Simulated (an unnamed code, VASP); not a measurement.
# Cross-check of Cu3Au (Auricupride) between VASP and the unnamed code

One calculation is typed for both programs; each brings its own data sets and cutoff. How far apart do they land? The cell comes out of the VASP series on this material, whose earlier steps may have relaxed, scaled or displaced it; both programs get it as it stands.

Method: plane waves, with VASP 6.6.1 beside it; relaxation of cell and atoms at PBEsol, spin-orbit coupling, in the unnamed code.

## Step 1: Set-up

The structure is cubic, space group Pm-3m (No. 221). The conventional cell has a = 3.710 Å, b = 3.710 Å, c = 3.710 Å, α = 90.00°, β = 90.00°, γ = 90.00°. Nearest to Au lie 12 Cu at 2.62 Å. Cu has 8 Cu at 2.62 Å and 4 Au at 2.62 Å nearest. Farther neighbours are not listed.

Structure file:

```
Au Cu
1.0
     3.71037    0.00000    0.00000
     0.00000    3.71037    0.00000
     0.00000    0.00000    3.71037
Au Cu
1 3
Direct
  0.00000 0.00000 0.00000
  0.50000 0.50000 0.00000
  0.50000 0.00000 0.50000
  0.00000 0.50000 0.50000
```

## Step 2: VASP: relaxation of cell and atoms, PBEsol, spin-orbit coupling

The relaxed volume is the usual yardstick between codes: its relative difference is about their pressure difference at one cell divided by the bulk modulus.

Lines of VASP's logs that name or quote its potential files are left out.

File INCAR:

```
SYSTEM = Cu3Au
PREC = Accurate
ENCUT = 450
EDIFF = 1E-06
NELM = 100
ISMEAR = 1
SIGMA = 0.15
LREAL = .FALSE.
ALGO = Normal
GGA = PS
LNONCOLLINEAR = .TRUE.
MAGMOM = 0 0 0 0 0 0 0 0 0 0 0 0
NBANDS = 56
GGA_COMPAT = .FALSE.
LASPH = .TRUE.
LSORBIT = .TRUE.
LMAXMIX = 4
LORBIT = 11
LWAVE = .FALSE.
LCHARG = .FALSE.
KPAR = 8
IBRION = 2
NSW = 50
ISIF = 3
EDIFFG = -0.006
```

File POSCAR:

```
Cu3Au
1.0
    3.7103655597      0.0000000000      0.0000000000
    0.0000000000      3.7103655597      0.0000000000
    0.0000000000      0.0000000000      3.7103655597
Au Cu
1 3
Direct
    0.0000000000      0.0000000000      0.0000000000
    0.5000000000      0.5000000000      0.0000000000
    0.5000000000      0.0000000000      0.5000000000
    0.0000000000      0.5000000000      0.5000000000
```

File KPOINTS:

```
Automatic mesh
0
Gamma
8 8 8
0 0 0
```

The projector-augmented-wave data sets are Au and Cu (PBE family, release 64).

On the command line:

```
mpirun -np 8 vasp_ncl
```

Numbers of over 12 decimals in the logs are rounded to 6 here.

What it wrote:

```text
[banner, memory and clock lines left out]
running    8 mpi-ranks, on    1 nodes
 distrk:  each k-point on    1 cores,    8 groups
 distr:  one band on    1 cores,    1 groups

 POSCAR found type information on POSCAR AuCu
 POSCAR found :  2 types and       4 ions
|                                                                             |
|           W    W    AA    RRRRR   N    N  II  N    N   GGGG   !!!           |
|           W    W   A  A   R    R  NN   N  II  NN   N  G    G  !!!           |
|           W    W  A    A  R    R  N N  N  II  N N  N  G       !!!           |
|           W WW W  AAAAAA  RRRRR   N  N N  II  N  N N  G  GGG   !            |
|           WW  WW  A    A  R   R   N   NN  II  N   NN  G    G                |
|           W    W  A    A  R    R  N    N  II  N    N   GGGG   !!!           |
|                                                                             |
|     For optimal performance we recommend to set                             |
|       NCORE = 2 up to number-of-cores-per-socket                            |
|     NCORE specifies how many cores store one orbital (NPAR=cpu/NCORE).      |
|     This setting can greatly improve the performance of VASP for DFT.       |
|     The default, NCORE=1 might be grossly inefficient on modern             |
|     multi-core architectures or massively parallel machines. Do your        |
|     Unfortunately you need to use the default for GW and RPA                |
|     calculations (for HF NCORE is supported but not extensively tested      |
|     yet).                                                                   |
|                                                                             |

|                                                                             |
|               ----> ADVICE to this user running VASP <----                  |
|                                                                             |
|     You enforced a specific xc type in the INCAR file but a different       |
|     [... a line on the potential file left out ...]
|     I HOPE YOU KNOW WHAT YOU ARE DOING!                                     |
|                                                                             |

 LDA part: xc-table for (Slater+PW92), standard interpolation
 POSCAR, INCAR and KPOINTS ok, starting setup
 FFT: planning ... GRIDC
 FFT: planning ... GRID_SOFT
 FFT: planning ... GRID
 WAVECAR not read
 entering main loop
       N       E                     dE             d eps       ncg     rms          rms(c)
DAV:   1     0.431711704070E+03    0.43171E+03   -0.16994E+04  3984   0.230E+03
DAV:   2     0.459009682735E+02   -0.38581E+03   -0.36533E+03  3944   0.498E+02
DAV:   3    -0.176863354644E+02   -0.63587E+02   -0.59120E+02  4176   0.226E+02
DAV:   4    -0.206390523788E+02   -0.29527E+01   -0.29227E+01  5000   0.659E+01
DAV:   5    -0.206847356981E+02   -0.45683E-01   -0.45660E-01  5888   0.761E+00    0.183E+01
DAV:   6    -0.187295399700E+02    0.19552E+01   -0.26890E+01  4576   0.122E+02    0.823E+00
DAV:   7    -0.174235239977E+02    0.13060E+01   -0.68801E+00  4752   0.900E+01    0.545E+00
DAV:   8    -0.174030420315E+02    0.20482E-01   -0.53211E-01  5848   0.930E+00    0.378E+00
DAV:   9    -0.174128387874E+02   -0.97968E-02   -0.27255E-01  6448   0.125E+01    0.250E+00
DAV:  10    -0.173710177591E+02    0.41821E-01   -0.13139E-01  6264   0.978E+00    0.144E-01
DAV:  11    -0.173728872724E+02   -0.18695E-02   -0.20605E-02  4368   0.117E+00    0.368E-01
DAV:  12    -0.173725680794E+02    0.31919E-03   -0.52429E-04  6288   0.548E-01    0.150E-01
DAV:  13    -0.173725174449E+02    0.50634E-04   -0.28158E-04  6120   0.221E-01    0.189E-02
DAV:  14    -0.173725162817E+02    0.11632E-05   -0.35858E-05  4648   0.811E-02    0.661E-03
DAV:  15    -0.173725161027E+02    0.17899E-06   -0.75158E-07  2552   0.129E-02
   1 F= -.17372516E+02 E0= -.17371125E+02  d E =-.173725E+02  mag=    -0.0000     0.0000     0.0000
[...]
2 F= -.17372401E+02 E0= -.17370992E+02  d E =0.115263E-03  mag=    -0.0000    -0.0000     0.0000
[...]
3 F= -.17372515E+02 E0= -.17371120E+02  d E =0.137337E-05  mag=    -0.0000    -0.0000     0.0000
 curvature:  -0.16 expect dE=-0.635E-05 dE for cont linesearch -0.635E-05
 ZBRENT: interpolating
 opt :   0.1551  next Energy=   -17.372518 (dE=-0.171E-05)
 bond charge predicted
       N       E                     dE             d eps       ncg     rms          rms(c)
DAV:   1    -0.173725439258E+02   -0.28679E-04   -0.39483E-04  4584   0.371E-01    0.418E-02
DAV:   2    -0.173725262320E+02    0.17694E-04   -0.18450E-04  4448   0.343E-01    0.190E-02
DAV:   3    -0.173725176779E+02    0.85541E-05   -0.41216E-05  4624   0.199E-01    0.886E-03
DAV:   4    -0.173725170499E+02    0.62798E-06   -0.11651E-06  2616   0.239E-02
   4 F= -.17372517E+02 E0= -.17371124E+02  d E =-.947214E-06  mag=     0.0000    -0.0000     0.0000
 curvature:  -0.08 expect dE=-0.100E-06 dE for cont linesearch -0.100E-06
 trial: gam= 0.00000 g(F)=  0.699E-66 g(S)=  0.129E-05 ort =-0.137E-04 (trialstep = 0.831E+00)
 search vector abs. value=  0.129E-05
 reached required accuracy - stopping structural energy minimisation
```

Parts of OUTCAR (step 2):

```text
ion  position               nearest neighbor table
   1  0.000  0.000  0.000-   2 2.62   3 2.62   4 2.62   3 2.62   4 2.62   2 2.62   4 2.62   4 2.62
                             2 2.62   3 2.62   3 2.62   2 2.62
   2  0.500  0.500  0.000-   1 2.62   3 2.62   4 2.62   3 2.62   4 2.62   1 2.62   3 2.62   3 2.62
                             1 2.62   4 2.62   4 2.62   1 2.62
   3  0.500  0.000  0.500-   1 2.62   2 2.62   4 2.62   1 2.62   2 2.62   2 2.62   4 2.62   2 2.62
                             1 2.62   4 2.62   1 2.62   4 2.62
   4  0.000  0.500  0.500-   1 2.62   2 2.62   3 2.62   1 2.62   2 2.62   1 2.62   3 2.62   1 2.62
                             2 2.62   3 2.62   2 2.62   3 2.62

  LATTYP: Found a simple cubic cell.
 ALAT       =     3.7103655597

 Subroutine GETGRP returns: Found 48 space group operations
 (whereof 48 operations were pure point group operations)

The static configuration has the point symmetry O_h .

 Found     35 irreducible k-points:

   k-points           NKPTS =     35   k-points in BZ     NKDIM =     35   number of bands    NBANDS=     56

   dimension x,y,z NGX =    28 NGY =   28 NGZ =   28
   dimension x,y,z NGXF=    56 NGYF=   56 NGZF=   56

   ENCUT  =  450.0 eV  33.07 Ry    5.75 a.u.   6.42  6.42  6.42*2*pi/ulx,y,z

   NELECT =      44.0000    total number of electrons

 k-points in reciprocal lattice and weights: Automatic mesh
   0.00000000  0.00000000  0.00000000       0.002
   0.12500000  0.00000000  0.00000000       0.012
   0.25000000  0.00000000  0.00000000       0.012
   0.37500000  0.00000000  0.00000000       0.012
   0.50000000  0.00000000  0.00000000       0.006
   0.12500000  0.12500000  0.00000000       0.023
   0.25000000  0.12500000  0.00000000       0.047
   0.37500000  0.12500000  0.00000000       0.047
   0.50000000  0.12500000  0.00000000       0.023
[...]
0.50000000  0.50000000  0.37500000       0.012
   0.50000000  0.50000000  0.50000000       0.002

 average (electrostatic) potential at core
       1 -65.5492       2 -62.4112       3 -62.4112       4 -62.4112

 E-fermi :   8.5838

 k-point     1 :       0.0000    0.0000    0.0000
  band No.  band energies     occupation
    ...
     38       7.1924      1.00000
     39       7.1924      1.00000
     40       7.1924      1.00000
     41       7.3717      1.00000
     42       7.3717      1.00000
     43       9.2252     -0.00000
     44       9.2252     -0.00000
     45       9.8634     -0.00000
     46       9.8634     -0.00000
     47       9.8634     -0.00000
    ...

 k-point     2 :       0.1250    0.0000    0.0000
  band No.  band energies     occupation
    ...
     38       7.0199      1.00000
     39       7.1158      1.00000
     40       7.1158      1.00000
     41       7.2330      1.00000
     42       7.2330      1.00000
     43       8.6444      0.18720
     44       8.6444      0.18720
     45      10.0722     -0.00000
     46      10.0722     -0.00000
     47      10.4492     -0.00000
    ...

 k-point     3 :       0.2500    0.0000    0.0000
  band No.  band energies     occupation
    ...
     40       6.9670      1.00000
     41       7.0497      1.00000
     42       7.0497      1.00000
     43       7.1746      1.00000
     44       7.1746      1.00000
     45      11.2897     -0.00000
     46      11.2897     -0.00000
     47      11.7073      0.00000
     48      11.7073      0.00000
     49      15.4037      0.00000
    ...

  Total        0.0059770      0.0059770      0.0059770     -0.0000000     -0.0000000     -0.0000000
  in kB        0.1875422      0.1875422      0.1875422     -0.0000000     -0.0000000     -0.0000000
  external PRESSURE =       0.1875422 kB  Pullay stress =       0.0000000 kB

  energy-cutoff  :      450.00
  volume of cell :       51.06
      direct lattice vectors                 reciprocal lattice vectors
     3.709925246 -0.000000000 -0.000000000     0.269547210  0.000000000 -0.000000000
    -0.000000000  3.709925246  0.000000000     0.000000000  0.269547210 -0.000000000
     0.000000000  0.000000000  3.709925246     0.000000000 -0.000000000  0.269547210

 POSITION                                       TOTAL-FORCE (eV/Angst)
 -----------------------------------------------------------------------------------
      0.00000      0.00000      0.00000         0.000000     -0.000000      0.000000
      1.85496      1.85496      0.00000        -0.000000     -0.000000      0.000000
      1.85496     -0.00000      1.85496         0.000000      0.000000      0.000000
      0.00000      1.85496      1.85496        -0.000000      0.000000      0.000000
 -----------------------------------------------------------------------------------
    total drift:                                0.000000      0.000000      0.000000

  FREE ENERGIE OF THE ION-ELECTRON SYSTEM (eV)
  ---------------------------------------------------
  free  energy   TOTEN  =       -17.3725170499 eV

  energy  without entropy=      -17.3683367419  energy(sigma->0) =      -17.37112361

 reached required accuracy - stopping structural energy minimisation

 Spin-Orbit-Coupling matrix elements
 Ion:    1  E_soc:     -0.6495417
 Ion:    2  E_soc:     -0.0140249
 Ion:    3  E_soc:     -0.0140249
 Ion:    4  E_soc:     -0.0140249

 total charge
# of ion       s       p       d       tot
------------------------------------------
    1        0.659   0.521   8.642   9.822
    2        0.426   0.374   9.196   9.995
    3        0.426   0.374   9.196   9.995
    4        0.426   0.374   9.196   9.995
--------------------------------------------------
tot          1.936   1.643  36.229  39.808

 magnetization (x)
# of ion       s       p       d       tot
------------------------------------------
    1        0.000  -0.000  -0.000  -0.000
    2        0.000   0.000  -0.000  -0.000
    3        0.000   0.000   0.000   0.000
    4        0.000  -0.000  -0.000  -0.000
--------------------------------------------------
tot          0.000   0.000  -0.000  -0.000

 magnetization (y)
# of ion       s       p       d       tot
------------------------------------------
    1       -0.000   0.000   0.000   0.000
    2        0.000  -0.000   0.000   0.000
    3       -0.000  -0.000  -0.000  -0.000
    4       -0.000   0.000   0.000   0.000
--------------------------------------------------
tot         -0.000   0.000  -0.000  -0.000

 magnetization (z)
# of ion       s       p       d       tot
------------------------------------------
    1       -0.000  -0.000  -0.000  -0.000
    2        0.000  -0.000  -0.000  -0.000
    3        0.000   0.000  -0.000  -0.000
    4       -0.000   0.000  -0.000  -0.000
--------------------------------------------------
tot         -0.000   0.000  -0.000  -0.000

[... 3 further parts left out ...]
```

[end of part 1 of 2]

[Lines on the potential files, build, host, timing and source positions are cut from VASP's logs without a mark.]

[Logs are printed without paths, hosts, clocks, repeated set-up lines and the standing remarks that a program may print on its own settings, such as how far it seeks lower states.]

[Hosts, paths, dates, database ids (printed as entryN), source tags and the programs' standing remarks are cut or masked in the printed files.]
